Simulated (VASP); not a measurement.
# YTe (I4/mmm) in VASP: notebook

Runs on YTe. Level: PBEsol. Tasks: single point.

All numbers are computed with VASP 6.6.1; they aren't measurements. Logs are shortened: lines on timing, memory, paths and dates and some standing lists are left out, and cuts for length are marked.

## (1) The cell of the first run

It takes space group I4/mmm (No. 139, tetragonal). The conventional cell has a = 4.310 Å, b = 4.310 Å, c = 6.156 Å, α = 90.00°, β = 90.00°, γ = 90.00°. Within 4.0 Å of Y (site symmetry 4/mmm) lie 6 Te at 3.05 to 3.08 Å. Te (site symmetry 4/mmm) has 6 Y at 3.05 to 3.08 Å within 4.0 Å.

## (2) Single point, PBEsol (zz strain of +1 %)

INCAR

```
  PREC = Accurate
  ENCUT = 520
  EDIFF = 1E-6
  ISMEAR = -1
  SIGMA = 0.05
  LREAL = F
  LASPH = T
  NELM = 60
  ALGO = Normal
  ISIF = 2
  LWAVE = F
  LCHARG = T
  GGA = PS
  LELF = T
  LVHAR = T
  NBANDS = 16
```

KPOINTS

```
Automatic mesh
0
Gamma
  12 12 12
```

POSCAR

```
YTe
1.0
    0.0000000000      3.0475000000      3.0779750000
    3.0475000000      0.0000000000      3.0779750000
    3.0475000000      3.0475000000      0.0000000000
Y Te
1 1
Direct
    0.0000000000      0.0000000000      0.0000000000
    0.5000000000      0.5000000000      0.5000000000
```

Potentials or basis: VASP PAW PBE potentials, release 64 (Y_sv, Te).

On the command line:

```sh
$ cat potpaw_PBE.64/Y_sv/POTCAR potpaw_PBE.64/Te/POTCAR > POTCAR
$ mpirun -np 1 vasp_std > vasp.out
```

OUTCAR:

```text
PREC = Accurate
   ENCUT = 520
   EDIFF = 1E-6
   ISMEAR = -1
   LREAL = F
   LASPH = T
   NELM = 60
   ISIF = 2
   GGA = PS

 ion  position               nearest neighbor table
   1  0.000  0.000  0.000-   2 3.05   2 3.05   2 3.05   2 3.05   2 3.08   2 3.08
   2  0.500  0.500  0.500-   1 3.05   1 3.05   1 3.05   1 3.05   1 3.08   1 3.08

  LATTYP: Found a body centered tetragonal cell.
 ALAT       =     4.3098158313
 C/A-ratio  =     1.4283556980

  Lattice vectors:

 A1 = (  -3.0475000000,   0.0000000000,   3.0779750000)
 A2 = (   3.0475000000,   0.0000000000,   3.0779750000)
 A3 = (   0.0000000000,   3.0475000000,  -3.0779750000)

Analysis of symmetry for initial positions (statically):
=====================================================================
 Subroutine PRICEL returns:
 Original cell was already a primitive cell.

 Routine SETGRP: Setting up the symmetry group for a
 body centered tetragonal supercell.

 Subroutine GETGRP returns: Found 16 space group operations
 (whereof 16 operations were pure point group operations)
 out of a pool of 16 trial point group operations.

The static configuration has the point symmetry D_4h.

Analysis of symmetry for dynamics (positions and initial velocities):
=====================================================================
 Subroutine PRICEL returns:
 Original cell was already a primitive cell.

 Routine SETGRP: Setting up the symmetry group for a
 body centered tetragonal supercell.

 Subroutine GETGRP returns: Found 16 space group operations
 (whereof 16 operations were pure point group operations)
 out of a pool of 16 trial point group operations.

The dynamic configuration has the point symmetry D_4h.

 Subroutine INISYM returns: Found 16 space group operations
 (whereof 16 operations are pure point group operations),
 and found     1 'primitive' translations

----------------------------------------------------------------------------------------

                                     Primitive cell

  volume of cell :      57.1719

  direct lattice vectors                    reciprocal lattice vectors
     0.000000000  3.047500000  3.077975000    -0.164068909  0.164068909  0.162444464
     3.047500000  0.000000000  3.077975000     0.164068909 -0.164068909  0.162444464
[... 75 lines left out ...]
 SYSTEM =  unknown system
   PREC   = accura    normal or accurate (medium, high low for compatibility)
   ISTART =      0    job   : 0-new  1-cont  2-samecut
   ICHARG =      2    charge: 1-file 2-atom 10-const
   ISPIN  =      1    spin polarized calculation?
   LNONCOLLINEAR =      F non collinear calculations
   LSORBIT =      F    spin-orbit coupling
   LASPH  =      T    aspherical Exc in radial PAW
   ENCUT  =  520.0 eV  38.22 Ry    6.18 a.u.   8.05  8.05  8.01*2*pi/ulx,y,z
   NELM   =     60;   NELMIN=  2; NELMDL= -5     # of ELM steps
   EDIFF  = 0.1E-05   stopping-criterion for ELM
   LREAL  =      F    real-space projection
   EDIFFG = 0.1E-04   stopping-criterion for IOM
   NSW    =      0    number of steps for IOM
   IBRION =     -1    ionic relax: 0-MD 1-quasi-New 2-CG
   NFREE  =      0    steps in history (QN), initial steepest desc. (CG)
   ISIF   =      2    stress and relaxation
   ISYM   =      2    0-nonsym 1-usesym 2-fastsym
   POTIM  = 0.5000    time-step for ionic-motion
   TEBEG  =    0.0;   TEEND  =   0.0 temperature during run
   PSTRESS=    0.0 pullay stress
   NELECT =      17.0000    total number of electrons
   NUPDOWN=      -1.0000    fix difference up-down
   EMIN   =  10.00;   EMAX   =-10.00  energy-range for DOS
   EFERMI =   0.00;   METHOD = LEGACY
   ISMEAR =    -1;   SIGMA  =   0.05  broadening in eV -4-tet -1-fermi 0-gaus
   EFERMI_NEDOS =   21; number of points for ismear=-14 and -15
   IALGO  =     38    algorithm
   IMIX   =      4    mixing-type and parameters
     AMIX     =   0.40;   BMIX     =  1.00
     AMIX_MAG =   1.60;   BMIX_MAG =  1.00
  volume/ion in A,a.u.               =      28.59       192.91
  Fermi-wavevector in a.u.,A,eV,Ry     =   1.092690  2.064885 16.244968  1.193971
  Thomas-Fermi vector in A             =   2.228961
   LORBIT       =      0    0 simple, 1 ext, 2 COOP (PROOUT), +10 PAW based schemes
   GGA     = PS    functional components
   LHFCALC =     F    Hartree Fock is set to
   AEXX    =    0.0000 exact exchange contribution
   IVDW    =     0    specifies the selected vdW correction
   LEPSILON=     F    determine dielectric tensor
   LRPA    =     F    only Hartree local field effects (RPA)
 non-spin polarized calculation
  energy-cutoff  :      520.00
  volume of cell :       57.17
 maximum number of plane-waves:      1558
   NGX = 17   NGY = 17   NGZ = 17

 number of electron      17.0000001 magnetization

 Free energy of the ion-electron system (eV)
  ---------------------------------------------------
  ext. energy  EPLUGINS =         0.00000000
  ---------------------------------------------------
  free energy    TOTEN  =       -13.09318754 eV

  energy without entropy =      -13.08613768  energy(sigma->0) =      -13.08966261

 E-fermi :   6.8058     XC(G=0):  -9.9981

 val. band max:        6.7353745422   @ k =  -0.2500   0.2500   0.1667
 cond. band min:       6.8090507988   @ k =   0.1667   0.0000   0.0000
 fundamental gap:      0.0736762567
 Fermi energy:         6.8058350918

 k-point     1 :       0.0000    0.0000    0.0000
  band No.  band energies     occupation
      1     -36.9170      2.00000
      2     -16.9306      2.00000
      3     -16.9306      2.00000
      4     -16.9304      2.00000
      5      -6.4306      2.00000
      6       4.5904      2.00000
[... 433 lines left out ...]
      3     -16.9608      2.00000
      4     -16.9400      2.00000
      5      -5.3499      2.00000
      6       0.8011      2.00000
[... 8 lines left out ...]
     15      12.7587      0.00000
     16      13.2254      0.00000

 [... further k-points ...]
[... 5 lines left out ...]
  --------------------------------------------------------------------------------------
  -------------------------------------------------------------------------------------
  Total       -0.1897446     -0.1897446     -0.7411274      0.0000000      0.0000000      0.0000000
  in kB       -5.3173769     -5.3173769    -20.7692571      0.0000000      0.0000000      0.0000000
  external PRESSURE =     -10.4680037 kB  Pullay stress =       0.0000000 kB

 VOLUME and BASIS-vectors are now :
 -----------------------------------------------------------------------------
  energy-cutoff  :      520.00
  volume of cell :       57.17
      direct lattice vectors                 reciprocal lattice vectors
     0.000000000  3.047500000  3.077975000    -0.164068909  0.164068909  0.162444464
     3.047500000  0.000000000  3.077975000     0.164068909 -0.164068909  0.162444464
     3.047500000  3.047500000  0.000000000     0.164068909  0.164068909 -0.162444464

 POSITION                                       TOTAL-FORCE (eV/Angst)
 -----------------------------------------------------------------------------------
      0.00000      0.00000      0.00000        -0.000000     -0.000000      0.000000
      3.04750      3.04750      3.07797         0.000000      0.000000      0.000000
 -----------------------------------------------------------------------------------
    total drift:                                0.000000     -0.000000     -0.000000

  FREE ENERGIE OF THE ION-ELECTRON SYSTEM (eV)
  ---------------------------------------------------
  free  energy   TOTEN  =       -13.0931875412 eV

  energy  without entropy=      -13.0861376757  energy(sigma->0) =      -13.08966261
```

stdout:

```text
POSCAR found type information on POSCAR Y Te
 POSCAR found :  2 types and       2 ions
 scaLAPACK will be used
 -----------------------------------------------------------------------------
|                                                                             |
|                                                                             |
|     You enforced a specific xc type in the INCAR file but a different       |
|     I HOPE YOU KNOW WHAT YOU ARE DOING!                                     |
|                                                                             |
 -----------------------------------------------------------------------------

 LDA part: xc-table for (Slater+PW92), standard interpolation
 POSCAR, INCAR and KPOINTS ok, starting setup
 FFT: planning ... GRIDC
 FFT: planning ... GRID_SOFT
 FFT: planning ... GRID
 WAVECAR not read
 entering main loop
```

Wall time 43 s (1 thread of Intel Xeon 6975P-C (Granite Rapids), shared host); peak memory 0.31 GiB.

Results:

* Free energy: -13.0932 eV
* Pressure: -1.0 GPa
* Band gap on the k mesh: zero (an odd number of electrons rules out a gap without spin polarisation)

Levels at points of the mesh, in eV from the Fermi level:
```
           k point  band 5  band 6  band 7  band 8  band 9  band 10  band 11  band 12  band 13  band 14
(0.00, 0.00, 0.00)  -13.24   -2.22   -2.20   -2.20   -0.33    -0.26    -0.26     0.30     0.34     1.36
(0.50, 0.00, 0.00)  -12.12   -6.34   -4.15   -4.14    1.52     1.73     1.76     1.88     4.45     4.56
(0.50, 0.50, 0.00)  -12.42   -5.16   -3.31   -3.31   -1.93     1.22     1.41     2.52     2.52     3.21
(0.50, 0.00, 0.50)  -12.41   -5.12   -3.36   -3.35   -1.93     1.23     1.40     2.49     2.54     3.23
```

Caveat: the cell differs from its parent crystal (zz strain of +1 %); the PAW data sets were made with another functional, which shifts forces and pressure a little; spin-orbit coupling is left out, which moves the levels of the heavy elements.

(Part 1 of 2 ends here.)
